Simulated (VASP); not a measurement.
# Ni3Hg (P1) in VASP: relaxation of the atoms with RPBE

Aim: the relaxation of the atoms of Ni3Hg with RPBE.

Everything below comes from runs of VASP 6.6.1. Logs are shortened: lines on timing, memory, paths and dates and some standing lists are left out, and cuts for length are marked.

## 1. The undisturbed crystal

The typed cell holds 4 atoms: a = 3.745 Å, b = 3.745 Å, c = 3.745 Å, α = 90.00°, β = 90.00°, γ = 90.00°.

The cell comes from a database or a generator and needn't be the stable form of this composition.

## 2. Relaxation of the atoms, RPBE, collinear spin, ferromagnetic start (all Ni atoms moved 0.2 Å in one direction)

INCAR reads:

```
  PREC = Accurate
  ENCUT = 520
  EDIFF = 1E-6
  ISMEAR = 1
  SIGMA = 0.2
  LREAL = F
  LASPH = T
  NELM = 120
  ALGO = Normal
  ISIF = 2
  LWAVE = F
  LCHARG = F
  ISPIN = 2
  MAGMOM = 1 1 1 0
  LORBIT = 11
  LMAXMIX = 4
  GGA = RP
  IBRION = 2
  NSW = 40
  EDIFFG = -0.01
```

KPOINTS reads:

```
regular mesh
0
Gamma
  7 7 7
```

POSCAR reads:

```
Ni3Hg
1.0
    3.7449110000      0.0000000000      0.0000000000
    0.0000000000      3.7449110000      0.0000000000
    0.0000000000      0.0000000000      3.7449110000
Ni Hg
3 1
Direct
    0.9933987000      0.4888431200      0.4968049800
    0.4933987000      0.9888431200      0.4968049800
    0.4933987000      0.4888431200      0.9968049800
    0.0198038900      0.0334706400      0.0095850600
```

Potentials or basis: VASP PAW PBE potentials, release 64 (Ni, Hg).

Command:

```console
$ cat potpaw_PBE.64/Ni/POTCAR potpaw_PBE.64/Hg/POTCAR > POTCAR
$ mpirun -np 1 vasp_std > vasp.out
```

OUTCAR:

```text
PREC = Accurate
   ENCUT = 520
   EDIFF = 1E-6
   ISMEAR = 1
   LREAL = F
   LASPH = T
   NELM = 120
   ISIF = 2
   ISPIN = 2
   LORBIT = 11
   GGA = RP
   IBRION = 2
   NSW = 40
   EDIFFG = -0.01

 ion  position               nearest neighbor table
   1  0.993  0.489  0.497-   4 2.50   4 2.57   3 2.65   2 2.65   3 2.65   2 2.65   2 2.65   3 2.65
                             3 2.65   2 2.65   4 2.74   4 2.80
   2  0.493  0.989  0.497-   4 2.55   4 2.62   3 2.65   1 2.65   3 2.65   1 2.65   3 2.65   3 2.65
                             1 2.65   1 2.65   4 2.69   4 2.76
   3  0.493  0.489  0.997-   4 2.46   4 2.61   2 2.65   1 2.65   1 2.65   2 2.65   2 2.65   2 2.65
                             1 2.65   1 2.65   4 2.70   4 2.84
   4  0.020  0.033  0.010-   3 2.46   1 2.50   2 2.55   1 2.57   3 2.61   2 2.62   2 2.69   3 2.70
                             1 2.74   2 2.76   1 2.80   3 2.84

  LATTYP: Found a simple cubic cell.
 ALAT       =     3.7449110000

  Lattice vectors:

 A1 = (   3.7449110000,   0.0000000000,   0.0000000000)
 A2 = (   0.0000000000,   3.7449110000,   0.0000000000)
 A3 = (   0.0000000000,   0.0000000000,   3.7449110000)

Analysis of symmetry for initial positions (statically):
=====================================================================
 Subroutine PRICEL returns:
 Original cell was already a primitive cell.

 Routine SETGRP: Setting up the symmetry group for a
 simple cubic supercell.

 Subroutine GETGRP returns: Found  1 space group operations
 (whereof  1 operations were pure point group operations)
 out of a pool of 48 trial point group operations.

The static configuration has the point symmetry C_1 .

Analysis of symmetry for dynamics (positions and initial velocities):
=====================================================================
 Subroutine PRICEL returns:
 Original cell was already a primitive cell.

 Routine SETGRP: Setting up the symmetry group for a
 simple cubic supercell.

 Subroutine GETGRP returns: Found  1 space group operations
 (whereof  1 operations were pure point group operations)
 out of a pool of 48 trial point group operations.

The dynamic configuration has the point symmetry C_1 .

Analysis of structural, dynamic, and magnetic symmetry:
=====================================================================
 Subroutine PRICEL returns:
 Original cell was already a primitive cell.

 Routine SETGRP: Setting up the symmetry group for a
 simple cubic supercell.

 Subroutine GETGRP returns: Found  1 space group operations
 (whereof  1 operations were pure point group operations)
 out of a pool of 48 trial point group operations.

The overall configuration has the point symmetry C_1 .

 Subroutine INISYM returns: Found  1 space group operations
 (whereof  1 operations are pure point group operations),
 and found     1 'primitive' translations

----------------------------------------------------------------------------------------

                                     Primitive cell

  volume of cell :      52.5200

  direct lattice vectors                    reciprocal lattice vectors
     3.744911000  0.000000000  0.000000000     0.267029043  0.000000000  0.000000000
     0.000000000  3.744911000  0.000000000     0.000000000  0.267029043  0.000000000
     0.000000000  0.000000000  3.744911000     0.000000000  0.000000000  0.267029043

  length of vectors
     3.744911000  3.744911000  3.744911000     0.267029043  0.267029043  0.267029043

  position of ions in fractional coordinates (direct lattice)
     0.993398700  0.488843120  0.496804980
     0.493398700  0.988843120  0.496804980
     0.493398700  0.488843120  0.996804980
     0.019803890  0.033470640  0.009585060

  ion indices of the primitive-cell ions
   primitive index   ion index
                 1           1
                 2           2
                 3           3
                 4           4

----------------------------------------------------------------------------------------

 KPOINTS: regular mesh

Automatic generation of k-mesh.
 Grid dimensions read from file:
 generate k-points for:    7    7    7

 Generating k-lattice:

  Cartesian coordinates                     Fractional coordinates (reciprocal lattice)
     0.038147006  0.000000000  0.000000000     0.142857143  0.000000000  0.000000000
     0.000000000  0.038147006  0.000000000     0.000000000  0.142857143  0.000000000
     0.000000000  0.000000000  0.038147006     0.000000000  0.000000000  0.142857143

  Length of vectors
     0.038147006  0.038147006  0.038147006

  Shift w.r.t. Gamma in fractional coordinates (k-lattice)
     0.000000000  0.000000000  0.000000000

 Subroutine IBZKPT returns following result:
 ===========================================

 Found    172 irreducible k-points:

 Following reciprocal coordinates:
            Coordinates               Weight
  0.000000  0.000000  0.000000      1.000000
  0.142857  0.000000  0.000000      2.000000
  0.000000  0.142857  0.000000      2.000000
  0.000000  0.000000  0.142857      2.000000
  0.285714  0.000000  0.000000      2.000000
  0.000000  0.285714  0.000000      2.000000
[... 16 lines left out ...]
  0.000000 -0.285714  0.142857      2.000000
 -0.142857  0.000000  0.285714      2.000000
 [... further k-points ...]
   k-points           NKPTS =    172   k-points in BZ     NKDIM =    172   number of bands    NBANDS=     27
   number of dos      NEDOS =    301   number of ions     NIONS =      4
   total plane-waves  NPLWV =  21952
   dimension x,y,z NGX =    28 NGY =   28 NGZ =   28
   dimension x,y,z NGXF=    56 NGYF=   56 NGZF=   56
   ions per type =               3   1
   NGX,Y,Z   is equivalent  to a cutoff of  12.43, 12.43, 12.43 a.u.
   NGXF,Y,Z  is equivalent  to a cutoff of  24.86, 24.86, 24.86 a.u.
 SYSTEM =  unknown system
   PREC   = accura    normal or accurate (medium, high low for compatibility)
   ISTART =      0    job   : 0-new  1-cont  2-samecut
   ICHARG =      2    charge: 1-file 2-atom 10-const
   ISPIN  =      2    spin polarized calculation?
   LNONCOLLINEAR =      F non collinear calculations
   LSORBIT =      F    spin-orbit coupling
   LASPH  =      T    aspherical Exc in radial PAW
   ENCUT  =  520.0 eV  38.22 Ry    6.18 a.u.   6.96  6.96  6.96*2*pi/ulx,y,z
   NELM   =    120;   NELMIN=  2; NELMDL= -5     # of ELM steps
   EDIFF  = 0.1E-05   stopping-criterion for ELM
   LREAL  =      F    real-space projection
   EDIFFG = -.1E-01   stopping-criterion for IOM
   NSW    =     40    number of steps for IOM
   IBRION =      2    ionic relax: 0-MD 1-quasi-New 2-CG
   NFREE  =      1    steps in history (QN), initial steepest desc. (CG)
   ISIF   =      2    stress and relaxation
   ISYM   =      2    0-nonsym 1-usesym 2-fastsym
   POTIM  = 0.5000    time-step for ionic-motion
   TEBEG  =    0.0;   TEEND  =   0.0 temperature during run
   PSTRESS=    0.0 pullay stress
   NELECT =      42.0000    total number of electrons
   NUPDOWN=      -1.0000    fix difference up-down
   EMIN   =  10.00;   EMAX   =-10.00  energy-range for DOS
   EFERMI =   0.00;   METHOD = LEGACY
   ISMEAR =     1;   SIGMA  =   0.20  broadening in eV -4-tet -1-fermi 0-gaus
   EFERMI_NEDOS =   21; number of points for ismear=-14 and -15
   IALGO  =     38    algorithm
   IMIX   =      4    mixing-type and parameters
     AMIX     =   0.40;   BMIX     =  1.00
     AMIX_MAG =   1.60;   BMIX_MAG =  1.00
  volume/ion in A,a.u.               =      13.13        88.61
  Fermi-wavevector in a.u.,A,eV,Ry     =   1.519555  2.871543 31.416498  2.309047
  Thomas-Fermi vector in A             =   2.628525
   LORBIT       =     11    0 simple, 1 ext, 2 COOP (PROOUT), +10 PAW based schemes
   GGA     = RP    functional components
   LHFCALC =     F    Hartree Fock is set to
   AEXX    =    0.0000 exact exchange contribution
   IVDW    =     0    specifies the selected vdW correction
   LEPSILON=     F    determine dielectric tensor
   LRPA    =     F    only Hartree local field effects (RPA)
 conjugate gradient relaxation of ions
 spin polarized calculation
 Methfessel and Paxton  Order N= 1 SIGMA  =   0.20
  energy-cutoff  :      520.00
  volume of cell :       52.52
 maximum number of plane-waves:      1422
   NGX = 13   NGY = 13   NGZ = 13

--------------------------------------- Ionic step        1  -------------------------------------------

 number of electron      42.0000022 magnetization       1.1357949

 Free energy of the ion-electron system (eV)
  ---------------------------------------------------
  ext. energy  EPLUGINS =         0.00000000
  ---------------------------------------------------
  free energy    TOTEN  =       -13.42068935 eV

  energy without entropy =      -13.43104294  energy(sigma->0) =      -13.42414055

------------------------ aborting loop because EDIFF is reached ----------------------------------------

  FORCE on cell =-STRESS in cart. coord.  units (eV):
  Direction    XX          YY          ZZ          XY          YZ          ZX
  --------------------------------------------------------------------------------------
  -------------------------------------------------------------------------------------
  Total        3.0149817      3.0050496      2.9895284      0.4354296      0.2013285      0.1061701
  in kB       91.9752040     91.6722156     91.1987236     13.2832402      6.1417397      3.2388325
  external PRESSURE =      91.6153811 kB  Pullay stress =       0.0000000 kB
[... 95 lines left out ...]
  FREE ENERGIE OF THE ION-ELECTRON SYSTEM (eV)
  ---------------------------------------------------
  free  energy   TOTEN  =       -13.6553958051 eV

  energy  without entropy=      -13.6645888791  energy(sigma->0) =      -13.65846016

[... ionic steps 4 to 7 ...]

--------------------------------------- Ionic step        8  -------------------------------------------

 number of electron      41.9999926 magnetization       1.1488603

------------------------ aborting loop because EDIFF is reached ----------------------------------------

  FORCE on cell =-STRESS in cart. coord.  units (eV):
  Direction    XX          YY          ZZ          XY          YZ          ZX
  --------------------------------------------------------------------------------------
  -------------------------------------------------------------------------------------
  Total        2.1601912      2.1592042      2.1596527      0.0000330     -0.0000145      0.0000319
  in kB       65.8989156     65.8688070     65.8824879      0.0010065     -0.0004424      0.0009742
  external PRESSURE =      65.8834035 kB  Pullay stress =       0.0000000 kB
[... 61 lines left out ...]
  energy  without entropy=      -13.6741920646  energy(sigma->0) =      -13.66782610

--------------------------------------- Ionic step       10  -------------------------------------------

 number of electron      41.9999925 magnetization       1.1489254

 Free energy of the ion-electron system (eV)
  ---------------------------------------------------
  ext. energy  EPLUGINS =         0.00000000
  ---------------------------------------------------
  free energy    TOTEN  =       -13.66467453 eV

  energy without entropy =      -13.67422283  energy(sigma->0) =      -13.66785730

 E-fermi :   7.4412     XC(G=0): -12.6388

 val. band max:        7.4233373944   @ k =  -0.2857   0.0000   0.2857
 cond. band min:       7.4593073097   @ k =   0.1429   0.0000   0.0000
 fundamental gap:      0.0359699153
 Fermi energy:         7.4411580311

 spin component 1

 k-point     1 :       0.0000    0.0000    0.0000
  band No.  band energies     occupation
      1      -2.2596      1.00000
      2      -0.7760      1.00000
      3      -0.7760      1.00000
      4      -0.1846      1.00000
      5      -0.1846      1.00000
      6      -0.1846      1.00000
[... 709 lines left out ...]
     26      15.1204      0.00000
     27      16.9339      0.00000

 [... further k-points ...]

 spin component 2

 k-point     1 :       0.0000    0.0000    0.0000
  band No.  band energies     occupation
      1      -2.2845      1.00000
      2      -0.7700      1.00000
      3      -0.7700      1.00000
      4      -0.1709      1.00000
      5      -0.1709      1.00000
      6      -0.1709      1.00000
[... 709 lines left out ...]
     26      15.1998      0.00000
     27      16.9993      0.00000

 [... further k-points ...]

------------------------ aborting loop because EDIFF is reached ----------------------------------------

  FORCE on cell =-STRESS in cart. coord.  units (eV):
  Direction    XX          YY          ZZ          XY          YZ          ZX
  --------------------------------------------------------------------------------------
  -------------------------------------------------------------------------------------
  Total        2.1783929      2.1780161      2.1785917      0.0000460     -0.0000172     -0.0000351
  in kB       66.4541798     66.4426836     66.4602437      0.0014019     -0.0005240     -0.0010699
  external PRESSURE =      66.4523690 kB  Pullay stress =       0.0000000 kB
[... 19 lines left out ...]
  FREE ENERGIE OF THE ION-ELECTRON SYSTEM (eV)
  ---------------------------------------------------
  free  energy   TOTEN  =       -13.6646745350 eV

  energy  without entropy=      -13.6742228289  energy(sigma->0) =      -13.66785730

 reached required accuracy - stopping structural energy minimisation

 total charge

# of ion       s       p       d       tot
------------------------------------------
    1        0.414   0.384   8.377   9.174
    2        0.414   0.384   8.377   9.174
    3        0.414   0.384   8.377   9.174
    4        0.814   0.648   9.278  10.740
--------------------------------------------------
tot          2.055   1.799  34.408  38.263

 magnetization (x)

# of ion       s       p       d       tot
------------------------------------------
    1       -0.002  -0.008   0.411   0.401
    2       -0.002  -0.008   0.411   0.401
    3       -0.002  -0.008   0.411   0.401
    4        0.001  -0.017   0.003  -0.013
--------------------------------------------------
tot         -0.005  -0.041   1.236   1.190
```

Run time: 24 min. Hardware: 1 thread of Intel Xeon Platinum 8488C (Sapphire Rapids), shared host; peak memory 0.45 GiB.

Results:

```yaml
Free_energy: -13.6647 eV
Energy_gained_by_relaxing: 61.0 meV/atom
Ionic_steps: 10
Pressure_after_relaxing: 6.6 GPa
Largest_force_after_relaxing: 0.005 eV/Å
Band_gap_on_the_k_mesh: none (metal or under the smearing width)
Net_moment: 1.15 μB per cell
Site_moments: Ni +0.40; Hg -0.01 μB
Valence_electrons_inside_the_program's_atomic_spheres: Ni 9.17; Hg 10.74
```

Forces in eV/Å, atoms in the order of the input:
```
Ni   0.001 -0.003  0.001
Ni  -0.005  0.002 -0.002
Ni   0.003  0.001  0.000
Hg   0.000  0.000  0.000
```

Step by step:
| step | energy change (eV) | largest force (eV/Å) | pressure (GPa) |
| --- | --- | --- | --- |
| 1 | 0.0000 | 2.5135 | 9.16 |
| 2 | -0.2347 | 0.1920 | 6.76 |
| 3 | -0.2347 | 0.1958 | 6.77 |
| 4 | -0.2381 | 0.1580 | 6.74 |
| 5 | -0.2431 | 0.0977 | 6.60 |
| 6 | -0.2432 | 0.1138 | 6.58 |
| 7 | -0.2438 | 0.0512 | 6.62 |
| 8 | -0.2440 | 0.0174 | 6.59 |
| 9 | -0.2440 | 0.0166 | 6.64 |
| 10 | -0.2440 | 0.0052 | 6.65 |

Final structure:
```yaml
crystal:
  lattice:
    - [3.74491, 0.00000, 0.00000]
    - [0.00000, 3.74491, 0.00000]
    - [0.00000, 0.00000, 3.74491]
  atoms:
    - { symbol: Ni, position: [0.99993, 0.50011, 0.49996] }
    - { symbol: Ni, position: [0.50016, 0.99986, 0.50006] }
    - { symbol: Ni, position: [0.49989, 0.49998, 0.99997] }
    - { symbol: Hg, position: [0.00002, 0.00005, 0.00001] }
```

Caveat: the PAW data sets were made with another functional, which shifts forces and pressure a little. Spin-orbit coupling is left out, which matters for the levels of Hg.
